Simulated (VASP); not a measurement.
# SrC2 (I4/mmm) in VASP: a series of runs, part 2 of 2

VASP 6.6.1.

## 4. Single point, PBEsol

This run uses another cell than the first one, of 18.44 Å³/atom.

Contents of INCAR:

```
SYSTEM = SrC2
ALGO = Normal
EDIFF = 1E-6
ENCUT = 600
GGA = PS
GGA_COMPAT = .False.
ISIF = 2
ISMEAR = 0
LASPH = .True.
LCHARG = .False.
LREAL = .False.
LWAVE = .False.
NBANDS = 16
NELM = 120
PREC = Accurate
SIGMA = 0.01
```

Contents of KPOINTS:

```
k-points
0
Gamma
  6 6 6
  0 0 0
```

Contents of POSCAR:

```
SrC2
1.0
   -2.0251519305      2.0251519305      3.3721995076
    2.0251519305     -2.0251519305      3.3721995076
    2.0251519305      2.0251519305     -3.3721995076
Sr C
1 2
Direct
    0.0000000000      0.0000000000      0.0000000000
    0.4065844145      0.4065844145      0.0000000000
    0.5934155855      0.5934155855      0.0000000000
```

Potentials or basis: VASP PAW PBE potentials, release 64 (Sr_sv, C).

Run with:

```sh
> cat potpaw_PBE.64/Sr_sv/POTCAR potpaw_PBE.64/C/POTCAR > POTCAR
> mpirun -np 1 vasp_std > vasp.out
```

OUTCAR:

```text
SYSTEM = SrC2
   EDIFF = 1E-6
   ENCUT = 600
   GGA = PS
   ISIF = 2
   ISMEAR = 0
   LASPH = .True.
   LREAL = .False.
   NELM = 120
   PREC = Accurate

 ion  position               nearest neighbor table
   1  0.000  0.000  0.000-   2 2.74   3 2.74   3 2.93   2 2.93   3 2.93   3 2.93   3 2.93   2 2.93
                             2 2.93   2 2.93
   2  0.407  0.407  0.000-   3 1.26   1 2.74   1 2.93   1 2.93   1 2.93   1 2.93
   3  0.593  0.593  0.000-   2 1.26   1 2.74   1 2.93   1 2.93   1 2.93   1 2.93

  LATTYP: Found a body centered tetragonal cell.
 ALAT       =     4.0503038610
[... 652 lines left out ...]
  Direction    XX          YY          ZZ          XY          YZ          ZX
  --------------------------------------------------------------------------------------
  -------------------------------------------------------------------------------------
  Total        0.0397998      0.0397998      0.2174207      0.0000000      0.0000000      0.0000000
  in kB        1.1526634      1.1526634      6.2968449      0.0000000      0.0000000      0.0000000
  external PRESSURE =       2.8673905 kB  Pullay stress =       0.0000000 kB

 VOLUME and BASIS-vectors are now :
 -----------------------------------------------------------------------------
  energy-cutoff  :      600.00
  volume of cell :       55.32
      direct lattice vectors                 reciprocal lattice vectors
    -2.025151930  2.025151930  3.372199508     0.000000000  0.246895056  0.148271180
     2.025151930 -2.025151930  3.372199508     0.246895056  0.000000000  0.148271180
     2.025151930  2.025151930 -3.372199508     0.246895056  0.246895056  0.000000000

 POSITION                                       TOTAL-FORCE (eV/Angst)
 -----------------------------------------------------------------------------------
      0.00000      0.00000      0.00000         0.000000      0.000000     -0.000000
      0.00000      0.00000      2.74217        -0.000000     -0.000000     -0.129269
      0.00000      0.00000      4.00223        -0.000000     -0.000000      0.129269
 -----------------------------------------------------------------------------------
    total drift:                               -0.000000     -0.000000      0.000000

  FREE ENERGIE OF THE ION-ELECTRON SYSTEM (eV)
  ---------------------------------------------------
  free  energy   TOTEN  =       -20.8301384962 eV

  energy  without entropy=      -20.8301384962  energy(sigma->0) =      -20.83013850
```

OSZICAR:

```text
N       E                     dE             d eps       ncg     rms          rms(c)
DAV:   1     0.701683575507E+02    0.70168E+02   -0.97808E+03   960   0.117E+03
DAV:   2    -0.191003698267E+02   -0.89269E+02   -0.84390E+02  1272   0.214E+02
DAV:   3    -0.235173207612E+02   -0.44170E+01   -0.44027E+01  1496   0.421E+01
DAV:   4    -0.236037581674E+02   -0.86437E-01   -0.86425E-01  1304   0.504E+00
DAV:   5    -0.236047340125E+02   -0.97585E-03   -0.97576E-03  1368   0.509E-01    0.152E+01
DAV:   6    -0.210168242438E+02    0.25879E+01   -0.46584E+00  1144   0.123E+01    0.122E+01
DAV:   7    -0.208274140981E+02    0.18941E+00   -0.16202E+00  1272   0.717E+00    0.756E+00
DAV:   8    -0.208480018609E+02   -0.20588E-01   -0.31661E-01  1184   0.310E+00    0.186E+00
DAV:   9    -0.208294004179E+02    0.18601E-01   -0.78435E-02  1120   0.143E+00    0.457E-01
DAV:  10    -0.208301898856E+02   -0.78947E-03   -0.48073E-03  1352   0.368E-01    0.244E-01
DAV:  11    -0.208301282992E+02    0.61586E-04   -0.45605E-04  1232   0.135E-01    0.765E-02
DAV:  12    -0.208301369702E+02   -0.86710E-05   -0.67813E-05  1280   0.537E-02    0.288E-02
DAV:  13    -0.208301397999E+02   -0.28297E-05   -0.64545E-06  1320   0.148E-02    0.147E-02
DAV:  14    -0.208301385834E+02    0.12166E-05   -0.77456E-06  1304   0.149E-02    0.539E-03
DAV:  15    -0.208301384962E+02    0.87207E-07   -0.39404E-07   616   0.403E-03
   1 F= -.20830138E+02 E0= -.20830138E+02  d E =-.364264E-30
```

Run time: 17 s. Hardware: 1 thread of Intel Xeon 6975P-C (Granite Rapids), shared host; peak memory 0.21 GiB.

What came out:

```yaml
Free_energy: -20.8301 eV
Pressure: 0.3 GPa
Largest_force: 0.129 eV/Å
Band_gap_on_the_k_mesh: 1.44 eV (least direct gap 2.26 eV)
```

Forces in eV/Å, atoms in the order of the input:
```
Sr   0.000  0.000  0.000
C    0.000  0.000 -0.129
C    0.000  0.000  0.129
```

Stress tensor (GPa, compression positive):
```
0.12 0.00 0.00
0.00 0.12 0.00
0.00 0.00 0.63
```

Caveat: the PAW data sets were made with another functional, which shifts forces and pressure a little.

## 5. Relaxation of cell and atoms, PBEsol

This run uses another cell than the first one, of 19.09 Å³/atom.

Contents of INCAR:

```
ALGO = Normal
EDIFF = 1E-7
EDIFFG = -0.01
ENCUT = 600
GGA = PS
GGA_COMPAT = False
IBRION = 2
ISIF = 3
ISMEAR = 0
LASPH = True
LCHARG = False
LREAL = False
LWAVE = False
NELM = 120
NELMIN = 4
NSW = 100
PREC = Accurate
SIGMA = 0.01
```

Contents of KPOINTS:

```
k-points
0
Gamma
  6 6 6
```

Contents of POSCAR:

```
SrC2
1.0
   -2.0571500000      2.0571500000      3.3830000000
    2.0571500000     -2.0571500000      3.3830000000
    2.0571500000      2.0571500000     -3.3830000000
Sr C
1 2
Direct
    0.0000000000      0.0000000000      0.0000000000
    0.4120000000      0.4120000000      0.0000000000
    0.5880000000      0.5880000000      0.0000000000
```

Run with:

```sh
> cat potpaw_PBE.64/Sr_sv/POTCAR potpaw_PBE.64/C/POTCAR > POTCAR
> mpirun -np 1 vasp_std > vasp.out
```

Run time: 2.3 min. Hardware: 1 thread of Intel Xeon 6975P-C (Granite Rapids), shared host; peak memory 0.22 GiB.

It converged, with:

```
Free energy                           : -20.8316 eV
Relaxed volume                        : 18.48 Å³/atom
Relaxed cell                          : a = 4.428 Å, b = 4.428 Å, c = 4.428 Å, α = 125.52°, β = 125.52°, γ = 80.68°
Space group after relaxing (to 0.1 Å) : I4/mmm (No. 139)
Pressure after relaxing               : 0.0 GPa
Largest force after relaxing          : 0.008 eV/Å
Band gap on the k mesh                : 1.44 eV (least direct gap 2.26 eV)
```

Forces on the atoms (eV/Å):
```
Sr   0.000  0.000  0.000
C    0.000  0.000  0.008
C    0.000  0.000 -0.008
```

Final structure:
```
Sr C
1.0
    -2.02669    2.02669    3.37507
     2.02669   -2.02669    3.37507
     2.02669    2.02669   -3.37507
Sr C
1 2
Direct
  0.00000 0.00000 0.00000
  0.40652 0.40652 0.00000
  0.59348 0.59348 0.00000
```

Levels at points of the mesh, in eV from the valence-band top:
```
           k point  band 7  band 8  band 9  band 10  band 11  band 12
(0.00, 0.00, 0.00)   -2.25   -0.84   -0.84     3.40     3.40     4.52
(0.50, 0.00, 0.00)   -2.21   -1.71   -0.33     4.79     5.86     6.51
(0.50, 0.50, 0.00)   -1.92   -1.17   -0.82     1.44     5.97     7.52
(0.50, 0.50, 0.50)   -1.22   -1.22    0.00     3.25     6.09     6.86
```

Caveat: the PAW data sets were made with another functional, which shifts forces and pressure a little. A k mesh can miss the band edges.

## 6. Relaxation of cell and atoms, PBEsol, target pressure 2 GPa, at which the enthalpy is minimised

This run uses another cell than the first one, of 19.09 Å³/atom.

Contents of INCAR:

```
PREC     = Accurate       # precision mode
ENCUT    = 600            # plane-wave cutoff, eV
EDIFF    = 1E-7           # SCF threshold, eV
ISMEAR   = 0              # smearing method
SIGMA    = 0.01           # smearing width, eV
LREAL    = False          # projectors in reciprocal space
LASPH    = True           # aspherical terms in the spheres
NELM     = 120            # most SCF steps
ALGO     = Normal         # electronic algorithm
ISIF     = 3              # what is computed and relaxed
LWAVE    = False          # write WAVECAR
LCHARG   = False          # write CHGCAR
GGA      = PS             # functional
IBRION   = 2              # ionic algorithm
NSW      = 100            # ionic steps
EDIFFG   = -0.01          # ionic threshold
PSTRESS  = 20.0         
GGA_COMPAT= False        
NELMIN   = 4
```

Contents of KPOINTS:

```
regular mesh
0
Gamma
  6 6 6
```

POSCAR is that of step 5.

Potentials or basis: VASP PAW PBE potentials, release 64 (Sr_sv, C).

Run with:

```sh
> cat potpaw_PBE.64/Sr_sv/POTCAR potpaw_PBE.64/C/POTCAR > POTCAR
> mpirun -np 1 vasp_std > vasp.out
```

It took 2.4 min on 1 thread of Intel Xeon 6975P-C (Granite Rapids), shared host; peak memory 0.23 GiB.

The run converged. Its results:

| Item | Value |
| --- | --- |
| Free energy | -20.8198 eV |
| Relaxed volume | 17.84 Å³/atom |
| Relaxed cell | a = 4.383 Å, b = 4.383 Å, c = 4.383 Å, α = 125.74°, β = 125.74°, γ = 80.32° |
| Space group after relaxing (to 0.1 Å) | I4/mmm (No. 139) |
| Energy change on relaxing (the run minimises the enthalpy) | -75.4 meV/atom |
| Ionic steps | 17 |
| Pressure after relaxing | 2.0 GPa |
| Band gap on the k mesh | 1.30 eV (least direct gap 2.17 eV) |

Step by step:
| step | energy change (eV) | largest force (eV/Å) | pressure (GPa) | volume (Å³) |
| --- | --- | --- | --- | --- |
| 1 | 0.0000 | 6.8208 | 5.34 | 57.27 |
| 2 | 5.6228 | 5.6625 | -14.62 | 60.32 |
| 3 | 2.3580 | 9.4231 | -14.82 | 58.86 |
| 4 | 0.2577 | 6.5475 | -9.55 | 57.91 |
| 5 | -0.1461 | 3.1320 | -5.22 | 57.59 |
| 6 | -0.2084 | 1.5869 | -3.41 | 57.48 |
| 7 | -0.2277 | 0.0480 | -1.67 | 57.39 |
| 8 | -0.2278 | 0.0799 | -1.52 | 57.38 |
| 9 | -0.2350 | 0.0997 | 1.04 | 54.65 |
| 10 | -0.2264 | 0.1049 | 2.13 | 53.67 |
| 11 | -0.2178 | 1.1130 | 0.76 | 53.53 |
| 12 | -0.2265 | 0.1605 | 1.83 | 53.64 |
| 13 | -0.2255 | 0.0256 | 2.03 | 53.47 |
| 14 | -0.2255 | 0.0199 | 2.04 | 53.46 |
| 15 | -0.2258 | 0.0821 | 2.12 | 53.49 |
| 16 | -0.2256 | 0.0046 | 2.06 | 53.47 |
| 17 | -0.2261 | 0.0014 | 2.00 | 53.51 |

Final structure:
```
Sr C
1.0
    -1.99853    1.99853    3.34936
     1.99853   -1.99853    3.34936
     1.99853    1.99853   -3.34936
Sr C
1 2
Direct
  0.00000 0.00000 0.00000
  0.40593 0.40593 0.00000
  0.59407 0.59407 0.00000
```

Levels at points of the mesh, in eV from the valence-band top:
```tsv
k point	band 6	band 7	band 8	band 9	band 10	band 11	band 12	band 13
(0.00, 0.00, 0.00)	-2.34	-2.33	-0.86	-0.86	3.34	3.34	4.49	5.58
(0.50, 0.00, 0.00)	-3.94	-2.30	-1.80	-0.35	4.77	5.85	6.63	7.25
(0.50, 0.50, 0.00)	-2.80	-1.95	-1.19	-0.87	1.30	5.92	7.70	9.02
(0.50, 0.50, 0.50)	-3.75	-1.25	-1.25	-0.01	3.19	6.31	6.86	6.86
```

Caveat: the cell is relaxed towards a set pressure, so the run minimises the enthalpy, not the energy; the PAW data sets were made with another functional, which shifts forces and pressure a little.

## 7. Summary

| task | cell | gap on the mesh (eV) | pressure (GPa) | largest force (eV/Å) |
| --- | --- | --- | --- | --- |
| single point | a = 4.340 Å, angles 125.9, 125.9, 80.0°, 3 atoms, atomic positions A | 1.17 | 4.4 | 0.13 |
| single point | a = 4.378 Å, angles 125.8, 125.8, 80.3°, 3 atoms, atomic positions A | 1.30 | 2.4 | 0.14 |
| single point | a = 4.424 Å, angles 125.5, 125.5, 80.7°, 3 atoms, atomic positions A | 1.44 | 0.3 | 0.13 |
| relaxation of cell and atoms | relaxed from a = 4.462 Å, angles 125.1, 125.1, 81.4°, 3 atoms, atomic positions B | 1.44 | 0.0 | 0.01 |
| relaxation of cell and atoms | relaxed to 2 GPa from a = 4.462 Å, angles 125.1, 125.1, 81.4°, 3 atoms, atomic positions B | 1.30 | 2.0 | - |

Alike in all rows: level PBEsol; potentials or basis VASP PAW PBE potentials, release 64 (Sr_sv, C); no spin polarisation; k mesh 6 × 6 × 6; cutoff (eV) 600; smearing gaussian 0.01 eV.

Caveats: the PAW data sets were made with another functional, which shifts forces and pressure a little; the cell stands under pressure (at least some runs); the cell is relaxed towards a set pressure, so the run minimises the enthalpy, not the energy (at least some runs).

Total energies depend on the potentials used, so only differences within one code and one set of settings carry meaning.
